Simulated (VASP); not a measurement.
# LiSi15C15 (a cell with a defect) in VASP: a series of runs, part 2 of 2

VASP 6.6.1.

## 4. Single point, PBE, collinear spin

The input, INCAR:

```
PREC = Accurate
ENCUT = 650
EDIFF = 1E-6
ISMEAR = 0
SIGMA = 0.01
LREAL = Auto
LASPH = True
NELM = 200
ALGO = Normal
ISIF = 2
LWAVE = False
LCHARG = False
ISPIN = 2
MAGMOM = 0 -0.01 0 0 0.02 0 0 0 0 0 0 0 0 0 0 0.04 0 0.15 0.02 0.01 0.01 0.1 0.01 0 0 0 0 0.03 0 0.23 0.02
LORBIT = 11
NUPDOWN = 1.0
GGA = PE
NBANDS = 86
GGA_COMPAT = False
```

The input, KPOINTS:

```
Automatic mesh
0
Gamma
  1 1 1
  0.25 0.25 0.25
```

The input, POSCAR:

```
LiSi15C15
1.0
    6.1882622200      0.0000000600      0.0000000000
   -3.0941311600      5.3591922600      0.0000000000
    0.0000000000      0.0000000000     10.1293014700
Si Li C
15 1 15
Direct
    0.3333333300      0.1666666700      0.9378448200
    0.0000000000      0.0000000000      0.6878996800
    0.0000000000      0.0000000000      0.1878996800
    0.3333333300      0.6666666700      0.9378448200
    0.1666666700      0.8333333300      0.4378448200
    0.0000000000      0.5000000000      0.6878996800
    0.0000000000      0.5000000000      0.1878996800
    0.8333333300      0.1666666700      0.9378448200
    0.6666666700      0.3333333300      0.4378448200
    0.5000000000      0.0000000000      0.6878996800
    0.5000000000      0.0000000000      0.1878996800
    0.8333333300      0.6666666700      0.9378448200
    0.6666666700      0.8333333300      0.4378448200
    0.5000000000      0.5000000000      0.6878996800
    0.5000000000      0.5000000000      0.1878996800
    0.1666666700      0.3333333300      0.4378448200
    0.3333333300      0.1666666700      0.7498067800
    0.1666666700      0.3333333300      0.2498067800
    0.0000000000      0.0000000000      0.0004477300
    0.3333333300      0.6666666700      0.7498067800
    0.1666666700      0.8333333300      0.2498067800
    0.0000000000      0.5000000000      0.5004477300
    0.0000000000      0.5000000000      0.0004477300
    0.8333333300      0.1666666700      0.7498067800
    0.6666666700      0.3333333300      0.2498067800
    0.5000000000      0.0000000000      0.5004477300
    0.5000000000      0.0000000000      0.0004477300
    0.8333333300      0.6666666700      0.7498067800
    0.6666666700      0.8333333300      0.2498067800
    0.5000000000      0.5000000000      0.5004477300
    0.5000000000      0.5000000000      0.0004477300
```

Potentials or basis: VASP PAW PBE potentials, release 64 (Si, Li_sv, C).

The run is started by

```sh
$ cat potpaw_PBE.64/Si/POTCAR potpaw_PBE.64/Li_sv/POTCAR potpaw_PBE.64/C/POTCAR > POTCAR
$ mpirun -np 1 vasp_std > vasp.out
```

OUTCAR:

```text
PREC = Accurate
   ENCUT = 650
   EDIFF = 1E-6
   ISMEAR = 0
   LREAL = Auto
   LASPH = True
   NELM = 200
   ISIF = 2
   ISPIN = 2
   LORBIT = 11
   NUPDOWN = 1.0
   GGA = PE

 ion  position               nearest neighbor table
   1  0.333  0.167  0.938-  19 1.90  31 1.90  27 1.90  17 1.90   8 3.09   8 3.09   4 3.09   4 3.09
                            12 3.09  12 3.09   2 3.10  14 3.10  10 3.10   3 3.10  15 3.10  11 3.10
   2  0.000  0.000  0.688-  17 1.89  28 1.89  24 1.89  10 3.09  10 3.09   6 3.09   6 3.09  14 3.09
                            14 3.09   1 3.10  12 3.10   8 3.10  13 3.10   5 3.10
   3  0.000  0.000  0.188-  29 1.89  18 1.89  21 1.89  19 1.90  11 3.09  11 3.09   7 3.09   7 3.09
                            15 3.09  15 3.09  13 3.10   5 3.10   1 3.10  12 3.10   8 3.10
   4  0.333  0.667  0.938-  23 1.90  27 1.90  31 1.90  20 1.90  12 3.09  12 3.09   1 3.09   1 3.09
                             8 3.09   8 3.09   6 3.10  10 3.10  14 3.10   7 3.10  11 3.10  15 3.10
   5  0.167  0.833  0.438-  26 1.90  22 1.90  21 1.90  13 3.09  13 3.09   9 3.09   9 3.09  11 3.10
                             7 3.10   3 3.10  10 3.10   6 3.10   2 3.10
   6  0.000  0.500  0.688-  20 1.89  24 1.89  28 1.89  22 1.90  14 3.09  14 3.09   2 3.09   2 3.09
                            10 3.09  10 3.09   4 3.10   8 3.10  12 3.10   9 3.10   5 3.10
   7  0.000  0.500  0.188-  25 1.89  21 1.89  18 1.89  23 1.90  15 3.09  15 3.09   3 3.09   3 3.09
                            11 3.09  11 3.09   9 3.10   5 3.10   4 3.10   8 3.10  12 3.10
   8  0.833  0.167  0.938-  27 1.90  23 1.90  19 1.90  24 1.90   1 3.09   1 3.09  12 3.09  12 3.09
                             4 3.09   4 3.09  10 3.10   6 3.10   2 3.10  11 3.10   7 3.10   3 3.10
   9  0.667  0.333  0.438-  22 1.90  26 1.90  30 1.90  25 1.90  13 3.09  13 3.09   5 3.09   5 3.09
                             7 3.10  11 3.10  15 3.10   6 3.10  10 3.10  14 3.10
  10  0.500  0.000  0.688-  24 1.89  20 1.89  17 1.89  26 1.90   2 3.09   2 3.09  14 3.09  14 3.09
                             6 3.09   6 3.09   8 3.10   4 3.10   1 3.10   5 3.10   9 3.10  13 3.10
  11  0.500  0.000  0.188-  21 1.89  25 1.89  29 1.89  27 1.90   3 3.09   3 3.09  15 3.09  15 3.09
                             7 3.09   7 3.09   5 3.10   9 3.10  13 3.10   8 3.10   4 3.10   1 3.10
  12  0.833  0.667  0.938-  31 1.90  19 1.90  23 1.90  28 1.90   4 3.09   4 3.09   8 3.09   8 3.09
                             1 3.09   1 3.09  14 3.10   2 3.10   6 3.10  15 3.10   3 3.10   7 3.10
[... 1183 lines left out ...]
     73      12.9213      0.00000
 [bands above 73 left out]

------------------------ aborting loop because EDIFF is reached ----------------------------------------

  FORCE on cell =-STRESS in cart. coord.  units (eV):
  Direction    XX          YY          ZZ          XY          YZ          ZX
  --------------------------------------------------------------------------------------
  -------------------------------------------------------------------------------------
  Total       -3.9319958     -7.3996196      0.5385751      0.0000727      0.1956074      0.0000406
  in kB      -18.7532299    -35.2916880      2.5686761      0.0003467      0.9329283      0.0001938
  external PRESSURE =     -17.1587473 kB  Pullay stress =       0.0000000 kB

 VOLUME and BASIS-vectors are now :
 -----------------------------------------------------------------------------
  energy-cutoff  :      650.00
  volume of cell :      335.93
      direct lattice vectors                 reciprocal lattice vectors
     6.188262220  0.000000060  0.000000000     0.161596254  0.093297643  0.000000000
    -3.094131160  5.359192260  0.000000000    -0.000000002  0.186595283  0.000000000
     0.000000000  0.000000000 10.129301470     0.000000000  0.000000000  0.098723491

 POSITION                                       TOTAL-FORCE (eV/Angst)
 -----------------------------------------------------------------------------------
      1.54707      0.89320      9.49971        -0.162459     -0.075721      0.166502
      0.00000      0.00000      6.96794        -0.000007     -0.436509     -0.037447
      0.00000      0.00000      1.90329        -0.000000      0.709138      0.378931
     -0.00000      3.57279      9.49971        -0.000000     -0.007729     -0.243360
     -1.54707      4.46599      4.43506         0.618565     -1.759186      0.253475
     -1.54707      2.67960      6.96794         0.365975      0.056124     -1.225959
[... 23 lines left out ...]
      1.54707      2.67960      5.06919         2.065473      1.313171      0.684266
      1.54707      2.67960      0.00454         0.050872      0.100951     -0.187533
 -----------------------------------------------------------------------------------
    total drift:                                0.000003      0.003014     -0.063909

  FREE ENERGIE OF THE ION-ELECTRON SYSTEM (eV)
  ---------------------------------------------------
  free  energy   TOTEN  =      -227.1268924766 eV

  energy  without entropy=     -227.1268924211  energy(sigma->0) =     -227.12689245

 total charge

# of ion       s       p       d       tot
------------------------------------------
    1        0.718   0.951   0.000   1.668
    2        0.743   0.878   0.000   1.621
    3        0.719   0.950   0.000   1.669
    4        0.717   0.957   0.000   1.674
    5        0.736   0.872   0.000   1.608
    6        0.717   0.950   0.000   1.667
[... 23 lines left out ...]
   30        0.871   1.576   0.000   2.447
   31        0.851   1.665   0.000   2.517
--------------------------------------------------
tot         25.707  38.837   0.000  64.543

 magnetization (x)

# of ion       s       p       d       tot
------------------------------------------
    1       -0.000  -0.000   0.000  -0.001
    2       -0.001   0.001   0.000   0.000
    3        0.000   0.001   0.000   0.001
    4       -0.000  -0.000   0.000  -0.001
    5        0.001   0.005   0.000   0.006
    6        0.000   0.003   0.000   0.004
[... 23 lines left out ...]
   30        0.007   0.091   0.000   0.098
   31        0.001   0.016   0.000   0.018
--------------------------------------------------
tot          0.033   0.494   0.000   0.528
```

OSZICAR:

```text
N       E                     dE             d eps       ncg     rms          rms(c)
DAV:   1     0.461026854801E+03    0.46103E+03   -0.62961E+04  2064   0.155E+03
DAV:   2    -0.202721724524E+03   -0.66375E+03   -0.62916E+03  2538   0.261E+02
DAV:   3    -0.252920375372E+03   -0.50199E+02   -0.49737E+02  2728   0.671E+01
DAV:   4    -0.255160834136E+03   -0.22405E+01   -0.22345E+01  3184   0.125E+01
DAV:   5    -0.255235147086E+03   -0.74313E-01   -0.74291E-01  2800   0.200E+00    0.332E+01
DAV:   6    -0.227107263317E+03    0.28128E+02   -0.10609E+02  2408   0.238E+01    0.147E+01
DAV:   7    -0.227223191914E+03   -0.11593E+00   -0.91720E+00  2408   0.828E+00    0.709E+00
DAV:   8    -0.227161510318E+03    0.61682E-01   -0.11818E+00  2528   0.291E+00    0.373E+00
DAV:   9    -0.227113331607E+03    0.48179E-01   -0.48202E-01  2808   0.234E+00    0.193E+00
DAV:  10    -0.227134589775E+03   -0.21258E-01   -0.15838E-01  2464   0.116E+00    0.998E-01
DAV:  11    -0.227125420979E+03    0.91688E-02   -0.14022E-01  2744   0.837E-01    0.384E-01
DAV:  12    -0.227126502966E+03   -0.10820E-02   -0.15623E-02  2448   0.371E-01    0.231E-01
DAV:  13    -0.227126714489E+03   -0.21152E-03   -0.27172E-03  2568   0.111E-01    0.129E-01
DAV:  14    -0.227126869160E+03   -0.15467E-03   -0.57916E-04  2616   0.826E-02    0.591E-02
DAV:  15    -0.227126890627E+03   -0.21467E-04   -0.18203E-04  2680   0.458E-02    0.233E-02
DAV:  16    -0.227126892069E+03   -0.14422E-05   -0.42059E-05  2520   0.184E-02    0.118E-02
DAV:  17    -0.227126892477E+03   -0.40730E-06   -0.68144E-06  2520   0.856E-03
   1 F= -.22712689E+03 E0= -.22712689E+03  d E =-.555461E-07  mag=     1.0000
```

stdout:

```text
POSCAR found type information on POSCAR SiLiC
 POSCAR found :  3 types and      31 ions
 scaLAPACK will be used
 LDA part: xc-table for (Slater+PW92), standard interpolation
 POSCAR, INCAR and KPOINTS ok, starting setup
 FFT: planning ... GRIDC
 FFT: planning ... GRID_SOFT
 FFT: planning ... GRID
 WAVECAR not read
 entering main loop
```

Wall time 34 min (1 thread of Intel Xeon 8259CL, shared host); peak memory 0.87 GiB.

Results:

| Property | Result |
| --- | --- |
| Free energy | -227.1269 eV |
| Pressure | -1.7 GPa |
| Largest force | 2.541 eV/Å |
| Net moment | 1.00 μB per cell |
| Site moments | Si -0.00, +0.00, +0.01 (each value once); Li +0.03; C +0.00, +0.19, +0.02, +0.01, +0.10 (each value once) μB |
| Valence electrons inside the program's atomic spheres | Si 1.67, 1.62, 1.61, 1.66 (each value once); Li 2.17; C 2.51, 2.44, 2.52, 2.45 (each value once) |

Forces in eV/Å, atoms in the order of the input:
```
Si  -0.162 -0.076  0.167
Si   0.000 -0.437 -0.037
Si   0.000  0.709  0.379
Si   0.000 -0.008 -0.243
Si   0.619 -1.759  0.253
Si   0.366  0.056 -1.226
Si   0.290 -0.639  0.835
Si   0.162 -0.076  0.166
Si   0.000  0.781  0.114
Si   0.000 -0.234 -0.345
Si   0.000  0.551  0.143
Si   0.000  0.151 -0.039
Si  -0.619 -1.759  0.253
Si  -0.366  0.056 -1.226
Si  -0.290 -0.639  0.835
Li   0.000 -0.782  0.619
C    0.046 -0.020 -0.208
C    0.000  0.042 -2.379
C    0.000 -0.036 -0.071
C    0.000  0.081  0.480
C   -0.376  0.286  0.146
C   -2.065  1.313  0.684
C   -0.051  0.101 -0.188
C   -0.046 -0.020 -0.208
C    0.000 -0.008 -0.201
C    0.000  0.588  0.411
C    0.000 -0.078  0.035
C    0.000  0.155  0.207
C    0.376  0.286  0.146
C    2.065  1.313  0.684
C    0.051  0.101 -0.188
```

Caveat: the k points lie up to 0.59 Å⁻¹ apart; the total moment is fixed, so each spin has its own Fermi level and the state may be an excited one.
